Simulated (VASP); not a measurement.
# TiSe2: structure and properties in VASP, part 3 of 7

Aim: relax TiSe2 with PBEsol, compute its properties on that cell and hold them against experiment. The start is a cell from a database of measured crystal structures.

VASP 6.6.1, plane waves and PAW; the level of theory is named at each step.

Still holding for the runs below: This run has no spin polarisation, although Ti can carry a moment.

So far. Step 4 (Second relaxation): It ends with a largest force of 0.002 eV/Å and a pressure of 0.01 GPa. The volume moved by only 0.09 %, so the volume is settled. Step 5 (Density, ELF and potential (PBEsol)): In this run the pressure is -0.02 GPa, small enough to go on. The relaxed cell has a = 3.472, c = 5.909 Å (conventional setting).

## Step 6: Band structure (PBEsol)

Level of this step: PBEsol, no spin polarisation; plane waves and PAW (Ti_sv, Se) (VASP).

Levels along the symmetry lines show where the bands peak and cross; KPOINTS_OPT computes them in the converged potential.

File INCAR:

```
SYSTEM = TiSe2
PREC = Accurate
ENCUT = 400
EDIFF = 1E-06
NELM = 100
ISMEAR = 0
SIGMA = 0.05
LREAL = .FALSE.
ALGO = Normal
GGA = PS
NBANDS = 25
LASPH = .TRUE.
LORBIT = 11
LWAVE = .FALSE.
LCHARG = .FALSE.
KPAR = 2
```

File POSCAR:

```
TiSe2
1.0
    3.4721689686      0.0000000000      0.0000000000
   -1.7360844843      3.0069865331      0.0000000000
    0.0000000000      0.0000000000      5.9093828376
Ti Se
1 2
Direct
    0.0000000000      0.0000000000      0.0000000000
    0.3333333333      0.6666666667      0.2617671070
    0.6666666667      0.3333333333      0.7382328930
```

File KPOINTS:

```
Automatic mesh
0
Gamma
7 7 4
0 0 0
```

File KPOINTS_OPT:

```
Line mode
16
Line-mode
Reciprocal
  0.00000000   0.00000000   0.00000000 GAMMA
  0.50000000   0.00000000   0.00000000 M

  0.50000000   0.00000000   0.00000000 M
  0.33333333   0.33333333   0.00000000 K

  0.33333333   0.33333333   0.00000000 K
  0.00000000   0.00000000   0.00000000 GAMMA

  0.00000000   0.00000000   0.00000000 GAMMA
  0.00000000   0.00000000   0.50000000 A

  0.00000000   0.00000000   0.50000000 A
  0.50000000   0.00000000   0.50000000 L

  0.50000000   0.00000000   0.50000000 L
  0.33333333   0.33333333   0.50000000 H

  0.33333333   0.33333333   0.50000000 H
  0.00000000   0.00000000   0.50000000 A

  0.50000000   0.00000000   0.50000000 L
  0.50000000   0.00000000   0.00000000 M

  0.33333333   0.33333333   0.00000000 K
  0.33333333   0.33333333   0.50000000 H
```

Potentials, in the order of the species: Ti_sv and Se (PBE family, release 64).

Started as:

```bash
$ mpirun -np 2 vasp_std
```

What it wrote:

```text
[... set-up lines as in an earlier step ...]
 entering main loop
       N       E                     dE             d eps       ncg     rms          rms(c)
DAV:   1     0.181893941323E+03    0.18189E+03   -0.93145E+03  1400   0.786E+02
DAV:   2    -0.727599775066E+01   -0.18917E+03   -0.17908E+03  1514   0.243E+02
DAV:   3    -0.219084907925E+02   -0.14632E+02   -0.14358E+02  1832   0.703E+01
DAV:   4    -0.223669659786E+02   -0.45848E+00   -0.45739E+00  1726   0.117E+01
DAV:   5    -0.223767297890E+02   -0.97638E-02   -0.97624E-02  1809   0.157E+00    0.128E+01
DAV:   6    -0.210315710503E+02    0.13452E+01   -0.24925E+01  1469   0.313E+01    0.105E+01
DAV:   7    -0.197284946971E+02    0.13031E+01   -0.18888E+01  1630   0.222E+01    0.489E+00
DAV:   8    -0.195160653836E+02    0.21243E+00   -0.22370E+00  1527   0.914E+00    0.205E+00
DAV:   9    -0.194602734165E+02    0.55792E-01   -0.44528E-01  1707   0.401E+00    0.414E-01
DAV:  10    -0.194604153884E+02   -0.14197E-03   -0.84241E-03  1549   0.553E-01    0.209E-01
DAV:  11    -0.194604954390E+02   -0.80051E-04   -0.88048E-03  1940   0.469E-01    0.192E-01
DAV:  12    -0.194599707203E+02    0.52472E-03   -0.22753E-03  1675   0.260E-01    0.419E-02
DAV:  13    -0.194599724932E+02   -0.17729E-05   -0.44425E-05  1664   0.397E-02    0.146E-02
DAV:  14    -0.194599757113E+02   -0.32180E-05   -0.13661E-05  1646   0.232E-02    0.105E-02
DAV:  15    -0.194599748871E+02    0.82418E-06   -0.23070E-06  1055   0.914E-03
   1 F= -.19459975E+02 E0= -.19459112E+02  d E =-.172503E-02
 Start KPOINTS_OPT (optional k-point list driver)
k-point batch [1-28\144]
       N       E                     dE             ncg
DAV:   1    -0.216567991893E+04   -0.17392E+05     1408
DAV:   2    -0.729205645403E+04   -0.51264E+04     1522
DAV:   3    -0.767998371245E+04   -0.38793E+03     1872
DAV:   4    -0.769072326677E+04   -0.10740E+02     1573
DAV:   5    -0.769100343118E+04   -0.28016E+00     1799
DAV:   6    -0.769101039109E+04   -0.69599E-02     1646
DAV:   7    -0.769101060033E+04   -0.20924E-03     1799
DAV:   8    -0.769101060756E+04   -0.72308E-05     1487
DAV:   9    -0.769101060781E+04   -0.25399E-06     1238
[...]
k-point batch [141-144\144]
       N       E                     dE             ncg
DAV:   1     0.184980002471E+05   -0.36021E+04      200
DAV:   2     0.177686534327E+05   -0.72935E+03      233
DAV:   3     0.177118599848E+05   -0.56793E+02      276
DAV:   4     0.177102637896E+05   -0.15962E+01      216
DAV:   5     0.177102262300E+05   -0.37560E-01      213
DAV:   6     0.177102252422E+05   -0.98781E-03      232
DAV:   7     0.177102252128E+05   -0.29316E-04      220
DAV:   8     0.177102252119E+05   -0.96665E-06      232
```

It took 21 s on 2 MPI ranks of Intel Xeon 6975P-C (Granite Rapids), shared host; peak memory 0.35 GiB.

OUTCAR, selected parts (step 6):

```text
   k-points           NKPTS =     28   k-points in BZ     NKDIM =     28   number of bands    NBANDS=     25

   NELECT =      24.0000    total number of electrons

 E-fermi :   5.2391

 k-point     1 :       0.0000    0.0000    0.0000
  band No.  band energies     occupation
    ...
      5      -8.9943      2.00000
      6      -7.4174      2.00000
      7      -0.4691      2.00000
      8       2.9848      2.00000
      9       2.9848      2.00000
     10       5.5147      0.00000
     11       5.7495      0.00000
     12       5.7495      0.00000
     13       5.7941      0.00000
     14       5.8699      0.00000
    ...

  Total        0.0016683      0.0016683     -0.0040617      0.0000000     -0.0000000      0.0000000
  in kB        0.0433215      0.0433215     -0.1054725      0.0000000     -0.0000000      0.0000000
  external PRESSURE =      -0.0062765 kB  Pullay stress =       0.0000000 kB

 POSITION                                       TOTAL-FORCE (eV/Angst)
 -----------------------------------------------------------------------------------
      0.00000      0.00000      0.00000         0.000000      0.000000     -0.000000
     -0.00000      2.00466      1.54688        -0.000000      0.000000      0.001870
      1.73608      1.00233      4.36250         0.000000     -0.000000     -0.001870
 -----------------------------------------------------------------------------------
    total drift:                               -0.000000     -0.000000      0.000000

  FREE ENERGIE OF THE ION-ELECTRON SYSTEM (eV)
  ---------------------------------------------------
  free  energy   TOTEN  =       -19.4599748871 eV

  energy  without entropy=      -19.4582498603  energy(sigma->0) =      -19.45911237

[... 7 parts as in an earlier step ...]

[... 9 further parts left out ...]
```

Spin-orbit coupling is off here; it would split degenerate levels.

This step gave:

- bands: 25
- pressure: -6.28e-4 GPa

Electronic bands along the path, in eV, zero at the Fermi level; # counts the bands kept:

```csv
point,#3,#4,#5,#6,#7,#8,#9,#10
Γ,-2.25,0.28,0.51,0.51,0.56,0.63,0.63,3.40
0.47 of the way,-2.65,-2.15,-0.88,-0.67,0.30,1.38,1.45,3.32
M,-2.93,-2.90,-2.27,-1.39,0.03,1.50,1.92,3.28
0.47 of the way,-2.97,-2.87,-2.65,-2.25,0.85,1.55,1.83,3.00
K,-4.17,-2.70,-2.70,-2.47,1.24,1.76,1.76,2.67
0.53 of the way,-3.02,-2.29,-1.74,-0.75,0.54,1.56,1.58,2.73
Γ,-2.25,0.28,0.51,0.51,0.56,0.63,0.63,3.40
0.53 of the way,-2.22,-1.42,0.46,0.46,0.51,0.51,1.16,3.64
A,-2.18,-2.18,0.35,0.35,0.49,0.49,1.28,3.82
0.47 of the way,-2.47,-2.18,-1.55,-0.85,0.39,1.57,1.90,2.66
L,-2.86,-2.54,-1.18,-0.87,-0.29,1.50,1.89,3.16
0.53 of the way,-3.01,-2.97,-2.13,-1.66,0.54,1.51,1.68,3.00
H,-3.90,-3.40,-2.14,-2.14,1.25,1.28,1.28,3.64
0.53 of the way,-2.60,-2.00,-1.80,-1.48,0.80,1.20,2.06,2.80
A,-2.18,-2.18,0.35,0.35,0.49,0.49,1.28,3.82
jump to L,-2.86,-2.54,-1.18,-0.87,-0.29,1.50,1.89,3.16
0.53 of the way,-2.98,-2.41,-2.02,-1.14,-0.04,1.50,1.91,3.53
M,-2.93,-2.90,-2.27,-1.39,0.03,1.50,1.92,3.28
jump to K,-4.17,-2.70,-2.70,-2.47,1.24,1.76,1.76,2.67
0.47 of the way,-4.33,-2.80,-2.43,-2.43,1.25,1.50,1.50,3.10
H,-3.90,-3.40,-2.14,-2.14,1.25,1.28,1.28,3.64
```

Of the projections kept (Ti, Se), the largest for each band there; the rest of the weight can lie on other orbitals:

| point | #3 | #4 | #5 | #6 | #7 | #8 | #9 | #10 |
| --- | --- | --- | --- | --- | --- | --- | --- | --- |
| Γ | Ti 0.54 | Se 0.97 | Ti 0.97 | Ti 0.97 | Ti 0.91 | Se 0.97 | Se 0.97 | Ti 0.56 |
| M | Se 0.90 | Se 0.57 | Se 0.51 | Se 0.93 | Ti 0.81 | Ti 1.00 | Ti 0.96 | Ti 0.83 |
| K | Se 0.70 | Se 0.71 | Se 0.71 | Se 0.88 | Ti 0.96 | Ti 0.85 | Ti 0.85 | Ti 0.86 |
| Γ | Ti 0.54 | Se 0.97 | Ti 0.97 | Ti 0.97 | Ti 0.91 | Se 0.97 | Se 0.97 | Ti 0.56 |
| A | Ti 0.56 | Ti 0.56 | Se 0.98 | Se 0.98 | Ti 0.97 | Ti 0.97 | Ti 0.80 | Ti 0.54 |
| L | Se 0.60 | Se 0.55 | Se 0.91 | Se 0.92 | Ti 0.89 | Ti 1.00 | Ti 0.96 | Ti 0.70 |

There is no gap at this level.

## Step 7: Density of states (PBEsol)

Here the states are counted by energy and projected on the atoms. The mesh is finer than in the run before.

INCAR, as its differences from that of step 6:

```diff
@@ -5,3 +5,3 @@
 NELM = 100
-ISMEAR = 0
+ISMEAR = -5
 SIGMA = 0.05
@@ -16 +16,2 @@
 KPAR = 2
+NEDOS = 2001
```

POSCAR is that of step 6.

File KPOINTS:

```
Automatic mesh
0
Gamma
11 11 6
0 0 0
```

Started as:

```bash
$ mpirun -np 2 vasp_std
```

What it wrote:

```text
[... set-up lines as in an earlier step ...]
 entering main loop
       N       E                     dE             d eps       ncg     rms          rms(c)
DAV:   1     0.179839347021E+03    0.17984E+03   -0.94056E+03  4216   0.793E+02
DAV:   2    -0.757786820285E+01   -0.18742E+03   -0.17747E+03  4544   0.242E+02
DAV:   3    -0.219299746780E+02   -0.14352E+02   -0.14137E+02  5643   0.695E+01
DAV:   4    -0.223708179287E+02   -0.44084E+00   -0.43973E+00  5019   0.114E+01
DAV:   5    -0.223814713429E+02   -0.10653E-01   -0.10651E-01  5440   0.170E+00    0.128E+01
DAV:   6    -0.210264621676E+02    0.13550E+01   -0.24166E+01  4385   0.313E+01    0.105E+01
DAV:   7    -0.197407928782E+02    0.12857E+01   -0.19504E+01  4794   0.222E+01    0.498E+00
DAV:   8    -0.195264586080E+02    0.21433E+00   -0.26546E+00  4485   0.946E+00    0.221E+00
DAV:   9    -0.194599183784E+02    0.66540E-01   -0.57333E-01  5050   0.433E+00    0.460E-01
DAV:  10    -0.194593690991E+02    0.54928E-03   -0.11107E-02  4693   0.610E-01    0.227E-01
DAV:  11    -0.194600833846E+02   -0.71429E-03   -0.11303E-02  5582   0.498E-01    0.169E-01
DAV:  12    -0.194592895733E+02    0.79381E-03   -0.25215E-03  4960   0.270E-01    0.346E-02
DAV:  13    -0.194593184207E+02   -0.28847E-04   -0.31135E-05  4643   0.358E-02    0.135E-02
DAV:  14    -0.194593181397E+02    0.28097E-06   -0.18523E-06  4872   0.843E-03
   1 F= -.19459318E+02 E0= -.19459318E+02  d E =0.000000E+00
 -----------------------------------------------------------------------------
|                                                                             |
|           W    W    AA    RRRRR   N    N  II  N    N   GGGG   !!!           |
|           W    W   A  A   R    R  NN   N  II  NN   N  G    G  !!!           |
|           W    W  A    A  R    R  N N  N  II  N N  N  G       !!!           |
|           W WW W  AAAAAA  RRRRR   N  N N  II  N  N N  G  GGG   !            |
|           WW  WW  A    A  R   R   N   NN  II  N   NN  G    G                |
|           W    W  A    A  R    R  N    N  II  N    N   GGGG   !!!           |
|                                                                             |
|     Tetrahedron method does not include variations of the Fermi             |
|     occupations, so forces and stress will be inaccurate. We suggest        |
|     using a different smearing scheme ISMEAR = 1 or 2 for metals in         |
|     relaxations.                                                            |
|                                                                             |
 -----------------------------------------------------------------------------
```

It took 18 s on 2 MPI ranks; peak memory 0.41 GiB; 36 s of CPU time.

OUTCAR, selected parts (step 7):

```text
   k-points           NKPTS =     84   k-points in BZ     NKDIM =     84   number of bands    NBANDS=     25

   NELECT =      24.0000    total number of electrons

 E-fermi :   5.2342

 k-point     1 :       0.0000    0.0000    0.0000
  band No.  band energies     occupation
    ...
      6      -7.4084      2.00000
      7      -0.4633      2.00000
      8       2.9759      2.00000
      9       2.9759      2.00000
     10       5.5279      1.53002
     11       5.7219     -0.24696
     12       5.7219     -0.15950
     13       5.7713      0.00000
     14       5.8767      0.00000
     15       5.8767      0.00000
    ...

  Total        0.0815605      0.0815605      0.0790165     -0.0000000      0.0000000      0.0000000
  in kB        2.1179512      2.1179512      2.0518900     -0.0000000      0.0000000      0.0000000
  external PRESSURE =       2.0959308 kB  Pullay stress =       0.0000000 kB

 POSITION                                       TOTAL-FORCE (eV/Angst)
 -----------------------------------------------------------------------------------
      0.00000      0.00000      0.00000        -0.000000      0.000000      0.000000
     -0.00000      2.00466      1.54688         0.000000     -0.000000      0.002859
      1.73608      1.00233      4.36250         0.000000      0.000000     -0.002859
 -----------------------------------------------------------------------------------
    total drift:                               -0.000000     -0.000000      0.000000

  FREE ENERGIE OF THE ION-ELECTRON SYSTEM (eV)
  ---------------------------------------------------
  free  energy   TOTEN  =       -19.4593181397 eV

  energy  without entropy=      -19.4593181397  energy(sigma->0) =      -19.45931814

[... 6 parts as in an earlier step ...]

[... 10 further parts left out ...]
```

With tetrahedra the forces and stress of a metal are not exact derivatives of the energy.

Numbers from this step:

```yaml
scf_cycles: 14
irreducible_k_points: 84
fermi_energy: 5.234 eV
pressure: 0.2096 GPa
dos_at_the_fermi_level: 0.8492 states/eV/cell
```

The density of states has structure finer than the step of the table below, so its rows give means over 1 eV, whole bins alone (the curve runs from -12.0 to 4.97 eV). Peaks (eV: height): total -4.6: 4.13, -2.2: 6.08, 1.4: 8.93, 1.8: 6.67; Ti d 0.6: 2.40, 1.4: 6.81, 1.8: 5.21, 3.1: 2.10; Se p -4.6: 1.49, -2.9: 1.56, -2.2: 2.27, 1.4: 0.773; Ti p -4.6: 0.0961, -2.9: 0.088, -2.2: 0.0748, -1.5: 0.0801; Se s -4.6: 0.0526, -4.0: 0.0455, -2.2: 0.0482, 2.7: 0.0673.

States under -12.0 eV and over 5.0 eV are left out. Density of states against energy, zero at the Fermi level; means over each step; values in states/eV/cell:

```csv
energy (eV),total,Ti d,Se p,Ti p,Se s,Ti s
-7,0,0,0,0,0,0
-6,0.0104,5.7e-4,0.00342,2.7e-5,1.2e-4,6.1e-4
-5,1.94,0.133,0.686,0.0291,0.0221,0.0702
-4,1.77,0.155,0.650,0.0367,0.0375,0.0392
-3,2.97,0.509,1.12,0.0606,0.0327,0.0278
-2,3.41,0.689,1.39,0.0632,0.0371,0.0165
-1,1.62,0.251,0.724,0.0425,0.0156,0.00418
0,1.13,0.599,0.202,0.00796,0.00868,0.00563
1,2.86,1.93,0.342,0.0132,0.0140,0.00798
2,2.32,1.76,0.219,0.00844,0.00793,0.0156
3,2.85,1.63,0.512,0.0104,0.0472,0.00960
4,1.14,0.678,0.233,0.00429,0.0179,0.00403
```

The finer mesh and the other smearing move the Fermi level by -0.00 eV from the 7×7×4 run, a small shift, which tests the Fermi level alone. Of the states within 0.3 eV of the Fermi level, the largest shares in the PAW spheres are Ti d 51 % and Se p 19 %. The rest lies in smaller channels or between the spheres.

(Part 3 of 7 ends here.)

[Lines on the potential files, build, host, timing and source positions are cut from VASP's logs without a mark.]

[Logs are printed without paths, hosts, clocks, repeated set-up lines and the standing remarks that a program may print on its own settings, such as how far it seeks lower states.]

[Hosts, paths, dates, database ids (printed as entryN), source tags and the programs' standing remarks are cut or masked in the printed files.]

[A measured line is paired with the nearest computed mode of its activity, which favours agreement.]

[In band tables of VASP the shares of atoms and orbitals are scaled to a sum of 1 inside the atoms' spheres.]
